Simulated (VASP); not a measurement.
# Cs2KYF6 (Fm-3m) in VASP: a series of runs

Cs2KYF6 is run at these levels: r2SCAN; tasks: single point.

Everything below comes from runs of VASP 6.6.1. Logs are shortened: lines on timing, memory, paths and dates and some standing lists are left out, and cuts for length are marked.

## (1) The cell of the first run

The structure is cubic, space group Fm-3m (No. 225). Conventional cell: a = 9.436 Å, b = 9.436 Å, c = 9.436 Å, α = 90.00°, β = 90.00°, γ = 90.00°. K (site symmetry m-3m) has 6 F at 2.55 Å within 3.4 Å. Cs (site symmetry -43m) has 12 F at 3.34 Å and 4 K at 4.09 Å and 4 Y at 4.09 Å within 4.4 Å. Within 2.9 Å of Y (site symmetry m-3m) lie 6 F at 2.17 Å. F (site symmetry 4mm) has 1 Y at 2.17 Å and 1 K at 2.55 Å within 2.9 Å.

## (2) Single point, r2SCAN

Input file POSCAR:

```
Cs2KYF6
1.0
    0.0000000000      4.7178891270      4.7178891270
    4.7178891270      0.0000000000      4.7178891270
    4.7178891270      4.7178891270      0.0000000000
K Cs Y F
1 2 1 6
Direct
    0.5000000000      0.5000000000      0.5000000000
    0.2500000000      0.2500000000      0.2500000000
    0.7500000000      0.7500000000      0.7500000000
    0.0000000000      0.0000000000      0.0000000000
    0.7703463084      0.2296536916      0.2296536916
    0.2296536916      0.7703463084      0.2296536916
    0.2296536916      0.7703463084      0.7703463084
    0.7703463084      0.2296536916      0.7703463084
    0.2296536916      0.2296536916      0.7703463084
    0.7703463084      0.7703463084      0.2296536916
```

Input file INCAR.step1:

```
SYSTEM = Cs2KYF6
  PREC = Accurate
  ENCUT = 520
  ISMEAR = -1
  SIGMA = 0.02
  LREAL = .False.
  LASPH = .True.
  NELM = 100
  NBANDS = 51
  GGA = PE
  ALGO = Normal
  EDIFF = 1E-4
  LWAVE = .True.
  LCHARG = .False.
```

Input file INCAR.step2:

```
SYSTEM = Cs2KYF6
  PREC = Accurate
  ENCUT = 520
  EDIFF = 1E-7
  ISMEAR = -1
  SIGMA = 0.02
  LREAL = .False.
  LASPH = .True.
  NELM = 100
  ALGO = Normal
  ISIF = 2
  LWAVE = .False.
  LCHARG = .False.
  METAGGA = R2SCAN
  LMIXTAU = .True.
  NBANDS = 51
  ISTART = 1
```

Input file KPOINTS:

```
Automatic mesh
0
Gamma
  6 6 6
  0 0 0
```

Potentials or basis: VASP PAW PBE potentials, release 64 (K_sv, Cs_sv, Y_sv, F).

On the command line:

```console
$ cat potpaw_PBE.64/K_sv/POTCAR potpaw_PBE.64/Cs_sv/POTCAR potpaw_PBE.64/Y_sv/POTCAR potpaw_PBE.64/F/POTCAR > POTCAR
$ cp INCAR.step1 INCAR
$ mpirun -np 1 vasp_std > vasp.out
$ cp INCAR.step2 INCAR
$ mpirun -np 1 vasp_std > vasp.out
```

OUTCAR:

```text
SYSTEM = Cs2KYF6
   PREC = Accurate
   ENCUT = 520
   EDIFF = 1E-7
   ISMEAR = -1
   LREAL = .False.
   LASPH = .True.
   NELM = 100
   ISIF = 2
   METAGGA = R2SCAN
   ISTART = 1

 ion  position               nearest neighbor table
   1  0.500  0.500  0.500-   5 2.55   6 2.55   7 2.55   8 2.55   9 2.55  10 2.55
   2  0.250  0.250  0.250-
   3  0.750  0.750  0.750-
   4  0.000  0.000  0.000-   5 2.17   6 2.17   7 2.17   8 2.17   9 2.17  10 2.17
   5  0.770  0.230  0.230-   4 2.17   1 2.55
   6  0.230  0.770  0.230-   4 2.17   1 2.55
   7  0.230  0.770  0.770-   4 2.17   1 2.55
   8  0.770  0.230  0.770-   4 2.17   1 2.55
   9  0.230  0.230  0.770-   4 2.17   1 2.55
  10  0.770  0.770  0.230-   4 2.17   1 2.55

  LATTYP: Found a face centered cubic cell.
 ALAT       =     9.4357782540

  Lattice vectors:

 A1 = (   0.0000000000,   4.7178891270,   4.7178891270)
 A2 = (   4.7178891270,   0.0000000000,   4.7178891270)
 A3 = (   4.7178891270,   4.7178891270,   0.0000000000)

Analysis of symmetry for initial positions (statically):
=====================================================================
 Subroutine PRICEL returns:
 Original cell was already a primitive cell.

 Routine SETGRP: Setting up the symmetry group for a
 face centered cubic supercell.

 Subroutine GETGRP returns: Found 48 space group operations
 (whereof 48 operations were pure point group operations)
 out of a pool of 48 trial point group operations.

The static configuration has the point symmetry O_h .

Analysis of symmetry for dynamics (positions and initial velocities):
=====================================================================
 Subroutine PRICEL returns:
 Original cell was already a primitive cell.

 Routine SETGRP: Setting up the symmetry group for a
 face centered cubic supercell.

 Subroutine GETGRP returns: Found 48 space group operations
 (whereof 48 operations were pure point group operations)
 out of a pool of 48 trial point group operations.

The dynamic configuration has the point symmetry O_h .

 Subroutine INISYM returns: Found 48 space group operations
 (whereof 48 operations are pure point group operations),
 and found     1 'primitive' translations

----------------------------------------------------------------------------------------

                                     Primitive cell

  volume of cell :     210.0261

  direct lattice vectors                    reciprocal lattice vectors
     0.000000000  4.717889127  4.717889127    -0.105979599  0.105979599  0.105979599
     4.717889127  0.000000000  4.717889127     0.105979599 -0.105979599  0.105979599
     4.717889127  4.717889127  0.000000000     0.105979599  0.105979599 -0.105979599

  length of vectors
     6.672102789  6.672102789  6.672102789     0.183562051  0.183562051  0.183562051

  position of ions in fractional coordinates (direct lattice)
     0.500000000  0.500000000  0.500000000
     0.250000000  0.250000000  0.250000000
     0.750000000  0.750000000  0.750000000
     0.000000000  0.000000000  0.000000000
     0.770346308  0.229653692  0.229653692
     0.229653692  0.770346308  0.229653692
     0.229653692  0.770346308  0.770346308
     0.770346308  0.229653692  0.770346308
     0.229653692  0.229653692  0.770346308
     0.770346308  0.770346308  0.229653692

  ion indices of the primitive-cell ions
   primitive index   ion index
                 1           1
                 2           2
                 3           3
                 4           4
                 5           5
                 6           6
                 7           7
                 8           8
                 9           9
                10          10

----------------------------------------------------------------------------------------

 KPOINTS: Automatic mesh

Automatic generation of k-mesh.
 Grid dimensions read from file:
 generate k-points for:    6    6    6

 Generating k-lattice:

  Cartesian coordinates                     Fractional coordinates (reciprocal lattice)
    -0.017663267  0.017663267  0.017663267     0.166666667  0.000000000  0.000000000
     0.017663267 -0.017663267  0.017663267     0.000000000  0.166666667  0.000000000
     0.017663267  0.017663267 -0.017663267     0.000000000  0.000000000  0.166666667

  Length of vectors
     0.030593675  0.030593675  0.030593675

  Shift w.r.t. Gamma in fractional coordinates (k-lattice)
     0.000000000  0.000000000  0.000000000

 Subroutine IBZKPT returns following result:
 ===========================================

 Found     16 irreducible k-points:

 Following reciprocal coordinates:
            Coordinates               Weight
  0.000000  0.000000  0.000000      1.000000
  0.166667  0.000000  0.000000      8.000000
  0.333333  0.000000  0.000000      8.000000
  0.500000  0.000000  0.000000      4.000000
  0.166667  0.166667  0.000000      6.000000
  0.333333  0.166667  0.000000     24.000000
[... 8 lines left out ...]
 -0.333333  0.333333  0.166667     24.000000
 -0.333333  0.500000  0.166667     12.000000
   k-points           NKPTS =     16   k-points in BZ     NKDIM =     16   number of bands    NBANDS=     51
   number of dos      NEDOS =    301   number of ions     NIONS =     10
   total plane-waves  NPLWV = 125000
   dimension x,y,z NGX =    50 NGY =   50 NGZ =   50
   dimension x,y,z NGXF=   100 NGYF=  100 NGZF=  100
   ions per type =               1   2   1   6
   NGX,Y,Z   is equivalent  to a cutoff of  12.46, 12.46, 12.46 a.u.
   NGXF,Y,Z  is equivalent  to a cutoff of  24.92, 24.92, 24.92 a.u.
 SYSTEM =  Cs2KYF6
   PREC   = accura    normal or accurate (medium, high low for compatibility)
   ISTART =      1    job   : 0-new  1-cont  2-samecut
   ICHARG =      0    charge: 1-file 2-atom 10-const
   ISPIN  =      1    spin polarized calculation?
   LNONCOLLINEAR =      F non collinear calculations
   LSORBIT =      F    spin-orbit coupling
   LASPH  =      T    aspherical Exc in radial PAW
   ENCUT  =  520.0 eV  38.22 Ry    6.18 a.u.  12.41 12.41 12.41*2*pi/ulx,y,z
   NELM   =    100;   NELMIN=  2; NELMDL=  0     # of ELM steps
   EDIFF  = 0.1E-06   stopping-criterion for ELM
   LREAL  =      F    real-space projection
   EDIFFG = 0.1E-05   stopping-criterion for IOM
   NSW    =      0    number of steps for IOM
   IBRION =     -1    ionic relax: 0-MD 1-quasi-New 2-CG
   NFREE  =      0    steps in history (QN), initial steepest desc. (CG)
   ISIF   =      2    stress and relaxation
   ISYM   =      2    0-nonsym 1-usesym 2-fastsym
   POTIM  = 0.5000    time-step for ionic-motion
   TEBEG  =    0.0;   TEEND  =   0.0 temperature during run
   PSTRESS=    0.0 pullay stress
   NELECT =      80.0000    total number of electrons
   NUPDOWN=      -1.0000    fix difference up-down
   EMIN   =  10.00;   EMAX   =-10.00  energy-range for DOS
   EFERMI =   0.00;   METHOD = LEGACY
   ISMEAR =    -1;   SIGMA  =   0.02  broadening in eV -4-tet -1-fermi 0-gaus
   EFERMI_NEDOS =   21; number of points for ismear=-14 and -15
   IALGO  =     38    algorithm
   IMIX   =      4    mixing-type and parameters
     AMIX     =   0.40;   BMIX     =  1.00
     AMIX_MAG =   1.60;   BMIX_MAG =  1.00
  volume/ion in A,a.u.               =      21.00       141.73
  Fermi-wavevector in a.u.,A,eV,Ry     =   1.186717  2.242570 19.161041  1.408297
  Thomas-Fermi vector in A             =   2.322884
   LORBIT       =      0    0 simple, 1 ext, 2 COOP (PROOUT), +10 PAW based schemes
   METAGGA = R2SCAN    functional components
   LHFCALC =     F    Hartree Fock is set to
   AEXX    =    0.0000 exact exchange contribution
   IVDW    =     0    specifies the selected vdW correction
   LEPSILON=     F    determine dielectric tensor
   LRPA    =     F    only Hartree local field effects (RPA)
 non-spin polarized calculation
  energy-cutoff  :      520.00
  volume of cell :      210.03
 maximum number of plane-waves:      5709
 NGX is ok and might be reduce to    50
   NGX = 25   NGY = 25   NGZ = 25

 number of electron      80.0000088 magnetization

 Free energy of the ion-electron system (eV)
  ---------------------------------------------------
  ext. energy  EPLUGINS =         0.00000000
  ---------------------------------------------------
  free energy    TOTEN  =      -130.93772966 eV

  energy without entropy =     -130.93772966  energy(sigma->0) =     -130.93772966

 E-fermi :  -2.4101     XC(G=0):  -9.0080

 val. band max:       -3.0252890757   @ k =   0.0000   0.0000   0.0000
 cond. band min:       4.5175091904   @ k =   0.0000   0.0000   0.0000
 fundamental gap:      7.5427982661
 Fermi energy:        -2.4101450311

 k-point     1 :       0.0000    0.0000    0.0000
  band No.  band energies     occupation
      1     -41.8309      2.00000
      2     -28.9867      2.00000
      3     -23.9350      2.00000
      4     -23.9350      2.00000
      5     -23.9349      2.00000
      6     -23.2604      2.00000
[... 43 lines left out ...]
     50       8.5430      0.00000
     51       8.5430      0.00000

 k-point     2 :       0.1667    0.0000    0.0000
  band No.  band energies     occupation
      1     -41.8309      2.00000
      2     -28.9868      2.00000
      3     -23.9334      2.00000
      4     -23.9323      2.00000
      5     -23.9323      2.00000
      6     -23.2593      2.00000
[... 43 lines left out ...]
     50       8.3473      0.00000
     51       8.4128      0.00000

 k-point     3 :       0.3333    0.0000    0.0000
  band No.  band energies     occupation
      1     -41.8309      2.00000
      2     -28.9869      2.00000
      3     -23.9302      2.00000
      4     -23.9267      2.00000
      5     -23.9267      2.00000
      6     -23.2570      2.00000
[... 691 lines left out ...]
     50       7.8159      0.00000
     51       7.9238      0.00000

 k-point    16 :      -0.3333    0.5000    0.1667
  band No.  band energies     occupation
      1     -41.8309      2.00000
      2     -28.9867      2.00000
      3     -23.9426      2.00000
      4     -23.9389      2.00000
      5     -23.9274      2.00000
      6     -23.2413      2.00000
[... 43 lines left out ...]
     50       7.9191      0.00000
     51       8.2048      0.00000

------------------------ aborting loop because EDIFF is reached ----------------------------------------

  FORCE on cell =-STRESS in cart. coord.  units (eV):
  Direction    XX          YY          ZZ          XY          YZ          ZX
  --------------------------------------------------------------------------------------
  -------------------------------------------------------------------------------------
  Total       -0.0851298     -0.0851298     -0.0851298     -0.0000000     -0.0000000      0.0000000
  in kB       -0.6494098     -0.6494098     -0.6494098     -0.0000000     -0.0000000      0.0000000
  external PRESSURE =      -0.6494098 kB  Pullay stress =       0.0000000 kB

 VOLUME and BASIS-vectors are now :
 -----------------------------------------------------------------------------
  energy-cutoff  :      520.00
  volume of cell :      210.03
      direct lattice vectors                 reciprocal lattice vectors
     0.000000000  4.717889127  4.717889127    -0.105979599  0.105979599  0.105979599
     4.717889127  0.000000000  4.717889127     0.105979599 -0.105979599  0.105979599
     4.717889127  4.717889127  0.000000000     0.105979599  0.105979599 -0.105979599

 POSITION                                       TOTAL-FORCE (eV/Angst)
 -----------------------------------------------------------------------------------
      4.71789      4.71789      4.71789        -0.000000      0.000000     -0.000000
      2.35894      2.35894      2.35894         0.000000      0.000000     -0.000000
      7.07683      7.07683      7.07683        -0.000000      0.000000     -0.000000
      0.00000      0.00000      0.00000        -0.000000      0.000000     -0.000000
      2.16696      4.71789      4.71789         0.002417      0.000000     -0.000000
      4.71789      2.16696      4.71789        -0.000000      0.002417     -0.000000
      7.26882      4.71789      4.71789        -0.002417      0.000000     -0.000000
      4.71789      7.26882      4.71789        -0.000000     -0.002417     -0.000000
      4.71789      4.71789      2.16696        -0.000000      0.000000      0.002417
      4.71789      4.71789      7.26882        -0.000000      0.000000     -0.002417
 -----------------------------------------------------------------------------------
    total drift:                               -0.000000     -0.000000      0.000000

  FREE ENERGIE OF THE ION-ELECTRON SYSTEM (eV)
  ---------------------------------------------------
  free  energy   TOTEN  =      -130.9377296556 eV

  energy  without entropy=     -130.9377296556  energy(sigma->0) =     -130.93772966
```

It took 8.8 min on 1 thread of Intel Xeon 6975P-C (Granite Rapids), shared host; peak memory 0.48 GiB.

Results:

| Item | Value |
| --- | --- |
| Free energy | -130.9377 eV |
| Pressure | -0.1 GPa |
| Band gap on the k mesh | 7.54 eV |

Forces on the atoms (eV/Å):
```
K    0.000  0.000  0.000
Cs   0.000  0.000  0.000
Cs   0.000  0.000  0.000
Y    0.000  0.000  0.000
F    0.002  0.000  0.000
F    0.000  0.002  0.000
F   -0.002  0.000  0.000
F    0.000 -0.002  0.000
F    0.000  0.000  0.002
F    0.000  0.000 -0.002
```

Levels at points of the mesh, in eV from the valence-band top:
| k point | band 38 | band 39 | band 40 | band 41 | band 42 | band 43 |
| --- | --- | --- | --- | --- | --- | --- |
| (0.00, 0.00, 0.00) | 0.00 | 0.00 | 0.00 | 7.54 | 8.68 | 8.68 |
| (0.50, 0.00, 0.00) | -0.09 | -0.09 | -0.08 | 9.25 | 9.25 | 9.32 |
| (0.50, 0.50, 0.00) | -0.10 | -0.10 | -0.01 | 9.03 | 9.26 | 9.41 |

Caveat: the PAW data sets were made with another functional, which shifts forces and pressure a little; spin-orbit coupling is left out, which moves the levels of the heavy elements. A k mesh can miss the band edges.

## (3) Single point, r2SCAN

Input file POSCAR:

```
Cs2KYF6
1.0
    0.0000000000      4.7178891300      4.7178891300
    4.7178891300      0.0000000000      4.7178891300
    4.7178891300      4.7178891300      0.0000000000
K Cs Y F
1 2 1 6
Direct
    0.5000000000      0.5000000000      0.5000000000
    0.2500000000      0.2500000000      0.2500000000
    0.7500000000      0.7500000000      0.7500000000
    0.0000000000      0.0000000000      0.0000000000
    0.7703463100      0.2296536900      0.2296536900
    0.2296536900      0.7703463100      0.2296536900
    0.2296536900      0.7703463100      0.7703463100
    0.7703463100      0.2296536900      0.7703463100
    0.2296536900      0.2296536900      0.7703463100
    0.7703463100      0.7703463100      0.2296536900
```

Input file INCAR.step1:

```
  PREC = Accurate
  ENCUT = 520
  ISMEAR = -1
  SIGMA = 0.02
  LREAL = False
  LASPH = True
  NELM = 60
  NBANDS = 51
  GGA = PE
  ALGO = Normal
  EDIFF = 1E-4
  LWAVE = True
  LCHARG = False
```

Input file INCAR.step2:

```
  PREC = Accurate
  ENCUT = 520
  EDIFF = 1E-6
  ISMEAR = -1
  SIGMA = 0.02
  LREAL = False
  LASPH = True
  NELM = 60
  ALGO = Normal
  ISIF = 2
  LWAVE = False
  LCHARG = False
  METAGGA = R2SCAN
  LMIXTAU = True
  NBANDS = 51
  ISTART = 1
```

Input file KPOINTS:

```
regular mesh
0
Gamma
  6 6 6
```

Potentials or basis: VASP PAW PBE potentials, release 64 (K_sv, Cs_sv, Y_sv, F).

On the command line:

```console
$ cat potpaw_PBE.64/K_sv/POTCAR potpaw_PBE.64/Cs_sv/POTCAR potpaw_PBE.64/Y_sv/POTCAR potpaw_PBE.64/F/POTCAR > POTCAR
$ cp INCAR.step1 INCAR
$ mpirun -np 1 vasp_std > vasp.out
$ cp INCAR.step2 INCAR
$ mpirun -np 1 vasp_std > vasp.out
```

Wall time 7.3 min (1 thread of Intel Xeon 6975P-C (Granite Rapids), shared host); peak memory 0.48 GiB.

It converged, with:

| Quantity | Value |
| --- | --- |
| Free energy | -130.9377 eV |
| Pressure | -0.1 GPa |
| Band gap on the k mesh | 7.54 eV |

Forces in eV/Å, atoms in the order of the input:
```
K    0.000  0.000  0.000
Cs   0.000  0.000  0.000
Cs   0.000  0.000  0.000
Y    0.000  0.000  0.000
F    0.002  0.000  0.000
F    0.000  0.002  0.000
F   -0.002  0.000  0.000
F    0.000 -0.002  0.000
F    0.000  0.000  0.002
F    0.000  0.000 -0.002
```

Levels at points of the mesh, in eV from the valence-band top:
```
           k point  band 38  band 39  band 40  band 41  band 42  band 43
(0.00, 0.00, 0.00)     0.00     0.00     0.00     7.54     8.68     8.68
(0.50, 0.00, 0.00)    -0.09    -0.09    -0.08     9.25     9.25     9.32
(0.50, 0.50, 0.00)    -0.10    -0.10    -0.01     9.03     9.26     9.41
```

Caveat: the PAW data sets were made with another functional, which shifts forces and pressure a little; spin-orbit coupling is left out, which moves the levels of the heavy elements.

## (4) Single point, r2SCAN

This run uses another cell than the first one, of 21.42 Å³/atom.

Input file POSCAR:

```
Cs2KYF6
1.0
    0.0000000000      4.7491343400      4.7491343400
    4.7491343400      0.0000000000      4.7491343400
    4.7491343400      4.7491343400      0.0000000000
K Cs Y F
1 2 1 6
Direct
    0.5000000000      0.5000000000      0.5000000000
    0.2500000000      0.2500000000      0.2500000000
    0.7500000000      0.7500000000      0.7500000000
    0.0000000000      0.0000000000      0.0000000000
    0.7713354940      0.2286645060      0.2286645060
    0.2286645060      0.7713354940      0.2286645060
    0.2286645060      0.7713354940      0.7713354940
    0.7713354940      0.2286645060      0.7713354940
    0.2286645060      0.2286645060      0.7713354940
    0.7713354940      0.7713354940      0.2286645060
```

Input file INCAR.step1:

```
SYSTEM = Cs2KYF6
PREC = Accurate
ENCUT = 520
ISMEAR = -1
SIGMA = 0.02
LREAL = .FALSE.
LASPH = .TRUE.
NELM = 80
NBANDS = 51
GGA = PE
ALGO = Normal
EDIFF = 1E-4
LWAVE = .TRUE.
LCHARG = .FALSE.
```

Input file INCAR.step2:

```
SYSTEM = Cs2KYF6
PREC = Accurate
ENCUT = 520
EDIFF = 1E-6
ISMEAR = -1
SIGMA = 0.02
LREAL = .FALSE.
LASPH = .TRUE.
NELM = 80
ALGO = Normal
ISIF = 2
LWAVE = .FALSE.
LCHARG = .TRUE.
METAGGA = R2SCAN
LMIXTAU = .TRUE.
LELF = .TRUE.
LVHAR = .TRUE.
NBANDS = 51
ISTART = 1
```

Input file KPOINTS:

```
regular mesh
0
G
  6 6 6
  0 0 0
```

On the command line:

```console
$ cat potpaw_PBE.64/K_sv/POTCAR potpaw_PBE.64/Cs_sv/POTCAR potpaw_PBE.64/Y_sv/POTCAR potpaw_PBE.64/F/POTCAR > POTCAR
$ cp INCAR.step1 INCAR
$ mpirun -np 1 vasp_std > vasp.out
$ cp INCAR.step2 INCAR
$ mpirun -np 1 vasp_std > vasp.out
```

Wall time 6.9 min (1 thread of Intel Xeon 6975P-C (Granite Rapids), shared host); peak memory 0.48 GiB.

The run converged. Its results:

| Quantity | Value |
| --- | --- |
| Free energy | -130.9328 eV |
| Pressure | -0.7 GPa |
| Largest force | 0.012 eV/Å |
| Band gap on the k mesh | 7.43 eV |

Forces in eV/Å, atoms in the order of the input:
```
K    0.000  0.000  0.000
Cs   0.000  0.000  0.000
Cs   0.000  0.000  0.000
Y    0.000  0.000  0.000
F    0.012  0.000  0.000
F    0.000  0.012  0.000
F   -0.012  0.000  0.000
F    0.000 -0.012  0.000
F    0.000  0.000  0.012
F    0.000  0.000 -0.012
```

Levels at points of the mesh, in eV from the valence-band top:
| k point | band 38 | band 39 | band 40 | band 41 | band 42 | band 43 |
| --- | --- | --- | --- | --- | --- | --- |
| (0.00, 0.00, 0.00) | 0.00 | 0.00 | 0.00 | 7.43 | 8.64 | 8.64 |
| (0.50, 0.00, 0.00) | -0.08 | -0.08 | -0.08 | 9.20 | 9.21 | 9.21 |
| (0.50, 0.50, 0.00) | -0.12 | -0.12 | -0.01 | 8.93 | 9.18 | 9.37 |

Caveat: the PAW data sets were made with another functional, which shifts forces and pressure a little; spin-orbit coupling is left out, which moves the levels of the heavy elements.
